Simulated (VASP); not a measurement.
# LaAg (Pm-3m) in VASP: single point with PBEsol

Aim: the single point of LaAg with PBEsol.

Program: VASP 6.6.1. These are calculated values, not measurements. Logs are shortened: lines on timing, memory, paths and dates and some standing lists are left out, and cuts for length are marked.

## Step 1: The cell of the first run

Symmetry: Pm-3m, No. 221, cubic system. The conventional cell has a = 3.760 Å, b = 3.760 Å, c = 3.760 Å, α = 90.00°, β = 90.00°, γ = 90.00°. Within 4.3 Å of La (site symmetry m-3m) lie 8 Ag at 3.26 Å and 6 La at 3.76 Å. Within 4.3 Å of Ag (site symmetry m-3m) lie 8 La at 3.26 Å and 6 Ag at 3.76 Å.

## Step 2: Single point, PBEsol

The input, INCAR:

```
ALGO = Normal ; EDIFF = 1E-7
ENCUT = 520 ; GGA = PS
ISIF = 2 ; ISMEAR = 1
LASPH = True ; LCHARG = False
LREAL = False ; LWAVE = False
NBANDS = 18 ; NELM = 60
PREC = Accurate ; SIGMA = 0.1
```

The input, KPOINTS:

```
k-points
0
Gamma
  6 6 6
```

The input, POSCAR:

```
LaAg
1.0
    3.7600000000      0.0000000000      0.0000000000
    0.0000000000      3.7600000000      0.0000000000
    0.0000000000      0.0000000000      3.7600000000
La Ag
1 1
Direct
    0.5000000000      0.5000000000      0.5000000000
    0.0000000000      0.0000000000      0.0000000000
```

Potentials or basis: VASP PAW PBE potentials, release 64 (La, Ag).

Launch:

```bash
$ cat potpaw_PBE.64/La/POTCAR potpaw_PBE.64/Ag/POTCAR > POTCAR
$ mpirun -np 1 vasp_std > vasp.out
```

OUTCAR:

```text
EDIFF = 1E-7
   ENCUT = 520
   GGA = PS
   ISIF = 2
   ISMEAR = 1
   LASPH = True
   LREAL = False
   NELM = 60
   PREC = Accurate

 ion  position               nearest neighbor table
   1  0.500  0.500  0.500-   2 3.26   2 3.26   2 3.26   2 3.26   2 3.26   2 3.26   2 3.26   2 3.26

   2  0.000  0.000  0.000-   1 3.26   1 3.26   1 3.26   1 3.26   1 3.26   1 3.26   1 3.26   1 3.26

  LATTYP: Found a simple cubic cell.
 ALAT       =     3.7600000000

  Lattice vectors:

 A1 = (   3.7600000000,   0.0000000000,   0.0000000000)
 A2 = (   0.0000000000,   3.7600000000,   0.0000000000)
 A3 = (   0.0000000000,   0.0000000000,   3.7600000000)

Analysis of symmetry for initial positions (statically):
=====================================================================
 Subroutine PRICEL returns:
 Original cell was already a primitive cell.

 Routine SETGRP: Setting up the symmetry group for a
 simple cubic supercell.

 Subroutine GETGRP returns: Found 48 space group operations
 (whereof 48 operations were pure point group operations)
 out of a pool of 48 trial point group operations.

The static configuration has the point symmetry O_h .

Analysis of symmetry for dynamics (positions and initial velocities):
=====================================================================
 Subroutine PRICEL returns:
 Original cell was already a primitive cell.

 Routine SETGRP: Setting up the symmetry group for a
 simple cubic supercell.

 Subroutine GETGRP returns: Found 48 space group operations
 (whereof 48 operations were pure point group operations)
 out of a pool of 48 trial point group operations.

The dynamic configuration has the point symmetry O_h .

 Subroutine INISYM returns: Found 48 space group operations
 (whereof 48 operations are pure point group operations),
 and found     1 'primitive' translations

----------------------------------------------------------------------------------------

                                     Primitive cell

  volume of cell :      53.1574

  direct lattice vectors                    reciprocal lattice vectors
     3.760000000  0.000000000  0.000000000     0.265957447  0.000000000  0.000000000
     0.000000000  3.760000000  0.000000000     0.000000000  0.265957447  0.000000000
     0.000000000  0.000000000  3.760000000     0.000000000  0.000000000  0.265957447

  length of vectors
     3.760000000  3.760000000  3.760000000     0.265957447  0.265957447  0.265957447

  position of ions in fractional coordinates (direct lattice)
     0.500000000  0.500000000  0.500000000
     0.000000000  0.000000000  0.000000000

  ion indices of the primitive-cell ions
   primitive index   ion index
                 1           1
                 2           2

----------------------------------------------------------------------------------------

 KPOINTS: k-points

Automatic generation of k-mesh.
 Grid dimensions read from file:
 generate k-points for:    6    6    6

 Generating k-lattice:

  Cartesian coordinates                     Fractional coordinates (reciprocal lattice)
     0.044326241  0.000000000  0.000000000     0.166666667  0.000000000  0.000000000
     0.000000000  0.044326241  0.000000000     0.000000000  0.166666667  0.000000000
     0.000000000  0.000000000  0.044326241     0.000000000  0.000000000  0.166666667

  Length of vectors
     0.044326241  0.044326241  0.044326241

  Shift w.r.t. Gamma in fractional coordinates (k-lattice)
     0.000000000  0.000000000  0.000000000

 Subroutine IBZKPT returns following result:
 ===========================================

 Found     20 irreducible k-points:

 Following reciprocal coordinates:
            Coordinates               Weight
  0.000000  0.000000  0.000000      1.000000
  0.166667  0.000000  0.000000      6.000000
  0.333333  0.000000  0.000000      6.000000
  0.500000  0.000000  0.000000      3.000000
  0.166667  0.166667  0.000000     12.000000
  0.333333  0.166667  0.000000     24.000000
[... 12 lines left out ...]
  0.500000  0.500000  0.333333      6.000000
  0.500000  0.500000  0.500000      1.000000
   k-points           NKPTS =     20   k-points in BZ     NKDIM =     20   number of bands    NBANDS=     18
   number of dos      NEDOS =    301   number of ions     NIONS =      2
   total plane-waves  NPLWV =  21952
   dimension x,y,z NGX =    28 NGY =   28 NGZ =   28
   dimension x,y,z NGXF=    56 NGYF=   56 NGZF=   56
   ions per type =               1   1
   NGX,Y,Z   is equivalent  to a cutoff of  12.38, 12.38, 12.38 a.u.
   NGXF,Y,Z  is equivalent  to a cutoff of  24.76, 24.76, 24.76 a.u.
 SYSTEM =  unknown system
   PREC   = accura    normal or accurate (medium, high low for compatibility)
   ISTART =      0    job   : 0-new  1-cont  2-samecut
   ICHARG =      2    charge: 1-file 2-atom 10-const
   ISPIN  =      1    spin polarized calculation?
   LNONCOLLINEAR =      F non collinear calculations
   LSORBIT =      F    spin-orbit coupling
   LASPH  =      T    aspherical Exc in radial PAW
   ENCUT  =  520.0 eV  38.22 Ry    6.18 a.u.   6.99  6.99  6.99*2*pi/ulx,y,z
   NELM   =     60;   NELMIN=  2; NELMDL= -5     # of ELM steps
   EDIFF  = 0.1E-06   stopping-criterion for ELM
   LREAL  =      F    real-space projection
   EDIFFG = 0.1E-05   stopping-criterion for IOM
   NSW    =      0    number of steps for IOM
   IBRION =     -1    ionic relax: 0-MD 1-quasi-New 2-CG
   NFREE  =      0    steps in history (QN), initial steepest desc. (CG)
   ISIF   =      2    stress and relaxation
   ISYM   =      2    0-nonsym 1-usesym 2-fastsym
   POTIM  = 0.5000    time-step for ionic-motion
   TEBEG  =    0.0;   TEEND  =   0.0 temperature during run
   PSTRESS=    0.0 pullay stress
   NELECT =      22.0000    total number of electrons
   NUPDOWN=      -1.0000    fix difference up-down
   EMIN   =  10.00;   EMAX   =-10.00  energy-range for DOS
   EFERMI =   0.00;   METHOD = LEGACY
   ISMEAR =     1;   SIGMA  =   0.10  broadening in eV -4-tet -1-fermi 0-gaus
   EFERMI_NEDOS =   21; number of points for ismear=-14 and -15
   IALGO  =     38    algorithm
   IMIX   =      4    mixing-type and parameters
     AMIX     =   0.40;   BMIX     =  1.00
     AMIX_MAG =   1.60;   BMIX_MAG =  1.00
  volume/ion in A,a.u.               =      26.58       179.36
  Fermi-wavevector in a.u.,A,eV,Ry     =   1.220004  2.305473 20.251040  1.488409
  Thomas-Fermi vector in A             =   2.355236
   LORBIT       =      0    0 simple, 1 ext, 2 COOP (PROOUT), +10 PAW based schemes
   GGA     = PS    functional components
   LHFCALC =     F    Hartree Fock is set to
   AEXX    =    0.0000 exact exchange contribution
   IVDW    =     0    specifies the selected vdW correction
   LEPSILON=     F    determine dielectric tensor
   LRPA    =     F    only Hartree local field effects (RPA)
 non-spin polarized calculation
 Methfessel and Paxton  Order N= 1 SIGMA  =   0.10
  energy-cutoff  :      520.00
  volume of cell :       53.16
 maximum number of plane-waves:      1472
 NGX is ok and might be reduce to    28
   NGX = 13   NGY = 13   NGZ = 13

 number of electron      21.9999985 magnetization

 Free energy of the ion-electron system (eV)
  ---------------------------------------------------
  ext. energy  EPLUGINS =         0.00000000
  ---------------------------------------------------
  free energy    TOTEN  =        -9.08621364 eV

  energy without entropy =       -9.08886859  energy(sigma->0) =       -9.08709862

 E-fermi :   8.2529     XC(G=0): -10.6558

 val. band max:        8.2080817522   @ k =   0.3333   0.0000   0.0000
 cond. band min:       8.3174708934   @ k =   0.5000   0.5000   0.1667
 fundamental gap:      0.1093891411
 Fermi energy:         8.2528887099

 k-point     1 :       0.0000    0.0000    0.0000
  band No.  band energies     occupation
      1     -24.7437      2.00000
      2      -8.0821      2.00000
      3      -8.0821      2.00000
      4      -8.0821      2.00000
      5       2.9297      2.00000
      6       2.9297      2.00000
[... 10 lines left out ...]
     17       9.9980     -0.00000
     18       9.9980     -0.00000

 k-point     2 :       0.1667    0.0000    0.0000
  band No.  band energies     occupation
      1     -24.7271      2.00000
      2      -8.3018      2.00000
      3      -8.0673      2.00000
      4      -8.0673      2.00000
      5       2.9896      2.00000
      6       3.1058      2.00000
[... 10 lines left out ...]
     17      10.0362     -0.00000
     18      10.0362     -0.00000

 k-point     3 :       0.3333    0.0000    0.0000
  band No.  band energies     occupation
      1     -24.6936      2.00000
      2      -8.7075      2.00000
      3      -8.0375      2.00000
      4      -8.0375      2.00000
      5       3.1160      2.00000
      6       3.4503      2.00000
[... 10 lines left out ...]
     17      10.1125     -0.00000
     18      10.1125     -0.00000

 k-point     4 :       0.5000    0.0000    0.0000
  band No.  band energies     occupation
      1     -24.6766      2.00000
      2      -8.8963      2.00000
      3      -8.0225      2.00000
      4      -8.0225      2.00000
      5       3.1830      2.00000
      6       3.5820      2.00000
[... 291 lines left out ...]
      4      -8.5116      2.00000
      5       3.2978      2.00000
      6       3.3903      2.00000
[... 10 lines left out ...]
     17      10.2761      0.00000
     18      10.2955      0.00000

 k-point    19 :       0.5000    0.5000    0.3333
  band No.  band energies     occupation
      1     -24.5683      2.00000
      2      -8.6824      2.00000
      3      -8.6824      2.00000
      4      -8.4913      2.00000
      5       3.4391      2.00000
      6       3.4527      2.00000
[... 10 lines left out ...]
     17      10.2933      0.00000
     18      10.3009      0.00000

 k-point    20 :       0.5000    0.5000    0.5000
  band No.  band energies     occupation
      1     -24.5525      2.00000
      2      -8.6627      2.00000
      3      -8.6627      2.00000
      4      -8.6627      2.00000
      5       3.5370      2.00000
      6       3.5370      2.00000
[... 10 lines left out ...]
     17      10.2951      0.00000
     18      10.2951      0.00000

------------------------ aborting loop because EDIFF is reached ----------------------------------------

  FORCE on cell =-STRESS in cart. coord.  units (eV):
  Direction    XX          YY          ZZ          XY          YZ          ZX
  --------------------------------------------------------------------------------------
  -------------------------------------------------------------------------------------
  Total        0.0256370      0.0256370      0.0256370      0.0000000      0.0000000      0.0000000
  in kB        0.7727049      0.7727049      0.7727049      0.0000000      0.0000000      0.0000000
  external PRESSURE =       0.7727049 kB  Pullay stress =       0.0000000 kB

 VOLUME and BASIS-vectors are now :
 -----------------------------------------------------------------------------
  energy-cutoff  :      520.00
  volume of cell :       53.16
      direct lattice vectors                 reciprocal lattice vectors
     3.760000000  0.000000000  0.000000000     0.265957447  0.000000000  0.000000000
     0.000000000  3.760000000  0.000000000     0.000000000  0.265957447  0.000000000
     0.000000000  0.000000000  3.760000000     0.000000000  0.000000000  0.265957447

 POSITION                                       TOTAL-FORCE (eV/Angst)
 -----------------------------------------------------------------------------------
      1.88000      1.88000      1.88000         0.000000      0.000000      0.000000
      0.00000      0.00000      0.00000         0.000000      0.000000      0.000000
 -----------------------------------------------------------------------------------
    total drift:                               -0.000000      0.000000      0.000000

  FREE ENERGIE OF THE ION-ELECTRON SYSTEM (eV)
  ---------------------------------------------------
  free  energy   TOTEN  =        -9.0862136365 eV

  energy  without entropy=       -9.0888685911  energy(sigma->0) =       -9.08709862
```

It took 57 s on 1 thread of AMD EPYC 7R13, shared host; peak memory 0.15 GiB.

What came out:

* Free energy: -9.0862 eV
* Pressure: 0.1 GPa
* Band gap on the k mesh: zero (band 11 reaches 9.15 eV, above the bottom of band 12 at 6.53 eV)

Levels at points of the mesh, in eV from the Fermi level:
```tsv
k point	band 9	band 10	band 11	band 12	band 13	band 14
(0.00, 0.00, 0.00)	-4.66	-4.66	0.19	0.19	1.72	1.72
(0.50, 0.00, 0.00)	-4.61	-2.26	-1.74	-0.13	1.40	1.40
(0.50, 0.50, 0.00)	-4.27	-2.62	0.90	0.94	0.94	1.70
(0.50, 0.50, 0.50)	-4.25	-1.72	-1.72	-1.72	0.15	1.78
```

Caveat: the PAW data sets were made with another functional, which shifts forces and pressure a little; spin-orbit coupling is left out, which moves the levels of the heavy elements.
